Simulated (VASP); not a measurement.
# YSi2 (P6/mmm) in VASP: a series of runs

The runs below take YSi2 through relaxation of cell and atoms, single point, with r2SCAN+rVV10.

Program: VASP 6.6.1. These are calculated values, not measurements. Logs are shortened: lines on timing, memory, paths and dates and some standing lists are left out, and cuts for length are marked.

### 1 The cell of the first run

Symmetry: P6/mmm, No. 191, hexagonal system. The conventional cell has a = 4.075 Å, b = 4.075 Å, c = 3.990 Å, α = 90.00°, β = 90.00°, γ = 120.00°. Y (site symmetry 6/mmm) has 12 Si at 3.08 Å and 8 Y at 3.99 to 4.08 Å within 4.1 Å. Si (site symmetry -6m2) has 3 Si at 2.35 Å and 6 Y at 3.08 Å within 3.1 Å.

### 2 Relaxation of cell and atoms, r2SCAN+rVV10

File POSCAR:

```
YSi2
1.0
    4.0754858600      0.0000000000      0.0000000000
   -2.0377429300      3.5294742900      0.0000000000
    0.0000000000      0.0000000000      3.9901327200
Y Si
1 2
Direct
    0.0000000000      0.0000000000      0.0000000000
    0.3333333300      0.6666666700      0.5000000000
    0.6666666700      0.3333333300      0.5000000000
```

File INCAR.step1:

```
PREC = Accurate
ENCUT = 600
ISMEAR = 0
SIGMA = 0.1
LREAL = F
LASPH = T
NELM = 100
GGA = PE
ALGO = Normal
EDIFF = 1E-4
LWAVE = T
LCHARG = F
```

File INCAR.step2:

```
PREC = Accurate
ENCUT = 600
EDIFF = 1E-6
ISMEAR = 0
SIGMA = 0.1
LREAL = F
LASPH = T
NELM = 100
ALGO = Normal
ISIF = 3
LWAVE = F
LCHARG = F
METAGGA = R2SCAN
LMIXTAU = T
LUSE_VDW = T
IVDW_NL = 2
BPARAM = 11.95
CPARAM = 0.0093
IBRION = 2
NSW = 100
EDIFFG = -0.002
ISTART = 1
```

File KPOINTS:

```
Automatic mesh
0
Gamma
  12 12 10
```

Potentials or basis: VASP PAW PBE potentials, release 64 (Y_sv, Si).

The run is started by

```
> cat potpaw_PBE.64/Y_sv/POTCAR potpaw_PBE.64/Si/POTCAR > POTCAR
> cp INCAR.step1 INCAR
> mpirun -np 1 vasp_std > vasp.out
> cp INCAR.step2 INCAR
> mpirun -np 1 vasp_std > vasp.out
```

OUTCAR:

```text
PREC = Accurate
   ENCUT = 600
   EDIFF = 1E-6
   ISMEAR = 0
   LREAL = F
   LASPH = T
   NELM = 100
   ISIF = 3
   METAGGA = R2SCAN
   IVDW_NL = 2
   BPARAM = 11.95
   IBRION = 2
   NSW = 100
   EDIFFG = -0.002
   ISTART = 1

 ion  position               nearest neighbor table
   1  0.000  0.000  0.000-   2 3.08   3 3.08   2 3.08   3 3.08   3 3.08   3 3.08   2 3.08   2 3.08
                             3 3.08   3 3.08   2 3.08   2 3.08
   2  0.333  0.667  0.500-   3 2.35   3 2.35   3 2.35   1 3.08   1 3.08   1 3.08   1 3.08   1 3.08
                             1 3.08
   3  0.667  0.333  0.500-   2 2.35   2 2.35   2 2.35   1 3.08   1 3.08   1 3.08   1 3.08   1 3.08
                             1 3.08

  LATTYP: Found a hexagonal cell.
 ALAT       =     4.0754858600
 C/A-ratio  =     0.9790569412

  Lattice vectors:

 A1 = (   4.0754858600,   0.0000000000,   0.0000000000)
 A2 = (  -2.0377429300,   3.5294742900,   0.0000000000)
 A3 = (   0.0000000000,   0.0000000000,   3.9901327200)

Analysis of symmetry for initial positions (statically):
=====================================================================
 Subroutine PRICEL returns:
 Original cell was already a primitive cell.

 Routine SETGRP: Setting up the symmetry group for a
 hexagonal supercell.

 Subroutine GETGRP returns: Found 24 space group operations
 (whereof 24 operations were pure point group operations)
 out of a pool of 24 trial point group operations.

The static configuration has the point symmetry D_6h.

Analysis of symmetry for dynamics (positions and initial velocities):
=====================================================================
 Subroutine PRICEL returns:
 Original cell was already a primitive cell.

 Routine SETGRP: Setting up the symmetry group for a
 hexagonal supercell.

 Subroutine GETGRP returns: Found 24 space group operations
 (whereof 24 operations were pure point group operations)
 out of a pool of 24 trial point group operations.

The dynamic configuration has the point symmetry D_6h.

 Subroutine INISYM returns: Found 24 space group operations
 (whereof 24 operations are pure point group operations),
 and found     1 'primitive' translations

----------------------------------------------------------------------------------------

                                     Primitive cell

  volume of cell :      57.3954

  direct lattice vectors                    reciprocal lattice vectors
     4.075485860  0.000000000  0.000000000     0.245369518  0.141664157  0.000000000
    -2.037742930  3.529474290  0.000000000     0.000000000  0.283328314  0.000000000
[... 113 lines left out ...]
   LHFCALC =     F    Hartree Fock is set to
   AEXX    =    0.0000 exact exchange contribution
   IVDW_NL    =     2    kernel type
   BPARAM     =11.9500
   IVDW    =     0    specifies the selected vdW correction
   LEPSILON=     F    determine dielectric tensor
   LRPA    =     F    only Hartree local field effects (RPA)
 conjugate gradient relaxation of ions
 non-spin polarized calculation
 Gauss-broadening in eV      SIGMA  =   0.10
  energy-cutoff  :      600.00
  volume of cell :       57.40
 maximum number of plane-waves:      1938
 NGX is ok and might be reduce to    36
   NGX = 17   NGY = 17   NGZ = 15

--------------------------------------- Ionic step        1  -------------------------------------------

 number of electron      19.0000001 magnetization

 Free energy of the ion-electron system (eV)
  ---------------------------------------------------
  ext. energy  EPLUGINS =         0.00000000
  ---------------------------------------------------
  free energy    TOTEN  =       -39.20281979 eV

  energy without entropy =      -39.19516900  energy(sigma->0) =      -39.19899440

------------------------ aborting loop because EDIFF is reached ----------------------------------------

  FORCE on cell =-STRESS in cart. coord.  units (eV):
  Direction    XX          YY          ZZ          XY          YZ          ZX
  --------------------------------------------------------------------------------------
  -------------------------------------------------------------------------------------
  Total       -0.2896159     -0.2896159     -0.2200088      0.0000000      0.0000000      0.0000000
  in kB       -8.0845558     -8.0845558     -6.1414922      0.0000000      0.0000000      0.0000000
  external PRESSURE =      -7.4368679 kB  Pullay stress =       0.0000000 kB
[... 61 lines left out ...]
--------------------------------------- Ionic step        3  -------------------------------------------

 number of electron      19.0000001 magnetization

 Free energy of the ion-electron system (eV)
  ---------------------------------------------------
  ext. energy  EPLUGINS =         0.00000000
  ---------------------------------------------------
  free energy    TOTEN  =       -39.20391189 eV

  energy without entropy =      -39.19608419  energy(sigma->0) =      -39.19999804

 E-fermi :   7.2324     XC(G=0): -11.2105

 val. band max:        7.2285061793   @ k =   0.0833   0.0000   0.2000
 cond. band min:       7.2557565583   @ k =   0.0833   0.0833   0.4000
 fundamental gap:      0.0272503790
 Fermi energy:         7.2324415763

 k-point     1 :       0.0000    0.0000    0.0000
  band No.  band energies     occupation
      1     -37.0406      2.00000
      2     -16.3900      2.00000
      3     -16.3726      2.00000
      4     -16.3726      2.00000
      5      -5.6508      2.00000
      6       3.5674      2.00000
      7       3.5674      2.00000
      8       4.6767      2.00000
      9       5.8108      2.00000
     10       6.0990      2.00000
     11       8.2375      0.00000
     12       8.2375      0.00000
     13       9.9932      0.00000
[... 354 lines left out ...]
  band No.  band energies     occupation
      1     -37.0321      2.00000
      2     -16.5073      2.00000
      3     -16.4007      2.00000
      4     -16.3845      2.00000
      5      -4.2226      2.00000
      6      -0.4359      2.00000
      7       3.0465      2.00000
      8       4.2708      2.00000
      9       4.9692      2.00000
     10       8.0300      0.00000
     11       8.8712      0.00000
     12       8.8794      0.00000
     13      10.1791      0.00000

 [... further k-points ...]

------------------------ aborting loop because EDIFF is reached ----------------------------------------

  FORCE on cell =-STRESS in cart. coord.  units (eV):
  Direction    XX          YY          ZZ          XY          YZ          ZX
  --------------------------------------------------------------------------------------
  -------------------------------------------------------------------------------------
  Total       -0.0015830     -0.0015830     -0.0031143      0.0000000     -0.0000000     -0.0000000
  in kB       -0.0445448     -0.0445448     -0.0876379      0.0000000     -0.0000000     -0.0000000
  external PRESSURE =      -0.0589092 kB  Pullay stress =       0.0000000 kB
[... 18 lines left out ...]
  FREE ENERGIE OF THE ION-ELECTRON SYSTEM (eV)
  ---------------------------------------------------
  free  energy   TOTEN  =       -39.2039118898 eV

  energy  without entropy=      -39.1960841901  energy(sigma->0) =      -39.19999804

 reached required accuracy - stopping structural energy minimisation
```

It took 16 min on 1 thread of Intel Xeon Platinum 8559C (Emerald Rapids), shared host; peak memory 0.45 GiB.

Results:

```
Free energy                           : -39.2039 eV
Relaxed volume                        : 18.98 Å³/atom
Relaxed cell                          : a = 4.064 Å, b = 4.064 Å, c = 3.981 Å, α = 90.00°, β = 90.00°, γ = 120.00°
Space group after relaxing (to 0.1 Å) : P6/mmm (No. 191)
Energy gained by relaxing             : 0.4 meV/atom
Ionic steps                           : 3
Pressure after relaxing               : 0.0 GPa
Band gap on the k mesh                : zero (an odd number of electrons rules out a gap without spin polarisation)
```

The path:
```
step  energy change (eV)  largest force (eV/Å)  pressure (GPa)  volume (Å³)
   1              0.0000                0.0000           -0.74        57.40
   2             -0.0007                0.0000            0.46        56.66
   3             -0.0011                0.0000           -0.01        56.94
```

Final structure:
```
CELL_PARAMETERS angstrom
4.06361 0.00000 0.00000
-2.03181 3.51919 0.00000
0.00000 0.00000 3.98130
ATOMIC_POSITIONS crystal
Y 0.00000 0.00000 0.00000
Si 0.33333 0.66667 0.50000
Si 0.66667 0.33333 0.50000
```

Caveat: the PAW data sets were made with another functional, which shifts forces and pressure a little.

### 3 Single point, r2SCAN+rVV10

POSCAR is that of step 2.

File INCAR.step1:

```
SYSTEM = YSi2
PREC = Accurate
ENCUT = 520
ISMEAR = 0
SIGMA = 0.1
LREAL = .False.
LASPH = .True.
NELM = 100
NBANDS = 16
GGA = PE
ALGO = Normal
EDIFF = 1E-4
LWAVE = .True.
LCHARG = .False.
```

File INCAR.step2:

```
SYSTEM = YSi2
PREC = Accurate
ENCUT = 520
EDIFF = 1E-6
ISMEAR = 0
SIGMA = 0.1
LREAL = .False.
LASPH = .True.
NELM = 100
ALGO = Normal
ISIF = 2
LWAVE = .False.
LCHARG = .False.
METAGGA = R2SCAN
LMIXTAU = .True.
LUSE_VDW = .True.
IVDW_NL = 2
BPARAM = 11.95
CPARAM = 0.0093
NBANDS = 16
ISTART = 1
```

File KPOINTS:

```
Automatic mesh
0
Gamma
  6 6 4
  0 0 0
```

Potentials or basis: VASP PAW PBE potentials, release 64 (Y_sv, Si).

The run is started by

```
> cat potpaw_PBE.64/Y_sv/POTCAR potpaw_PBE.64/Si/POTCAR > POTCAR
> cp INCAR.step1 INCAR
> mpirun -np 1 vasp_std > vasp.out
> cp INCAR.step2 INCAR
> mpirun -np 1 vasp_std > vasp.out
```

It took 1.9 min on 1 thread of Intel Xeon Platinum 8559C (Emerald Rapids), shared host; peak memory 0.29 GiB.

It converged, with:

* Free energy: -39.2240 eV
* Pressure: -1.0 GPa
* Band gap on the k mesh: zero (an odd number of electrons rules out a gap without spin polarisation)

Stress tensor (GPa, compression positive):
```
-1.95  0.00  0.00
 0.00 -1.95  0.00
 0.00  0.00  0.77
```

Levels at points of the mesh, in eV from the Fermi level:
| k point | band 7 | band 8 | band 9 | band 10 | band 11 | band 12 | band 13 | band 14 |
| --- | --- | --- | --- | --- | --- | --- | --- | --- |
| (0.00, 0.00, 0.00) | -3.76 | -2.64 | -1.48 | -1.28 | 0.87 | 0.87 | 2.66 | 2.66 |
| (0.50, 0.00, 0.00) | -4.39 | -2.85 | -2.73 | 0.70 | 1.59 | 2.89 | 3.07 | 3.15 |
| (0.00, 0.00, 0.50) | -2.88 | -2.88 | -1.29 | -1.29 | -0.11 | 0.65 | 0.65 | 2.45 |
| (0.50, 0.00, 0.50) | -4.97 | -3.67 | -3.62 | -0.55 | 3.62 | 3.78 | 4.15 | 4.24 |

Caveat: the k points lie up to 0.39 Å⁻¹ apart, too coarse for converged energies and pressures of a metal; the PAW data sets were made with another functional, which shifts forces and pressure a little.
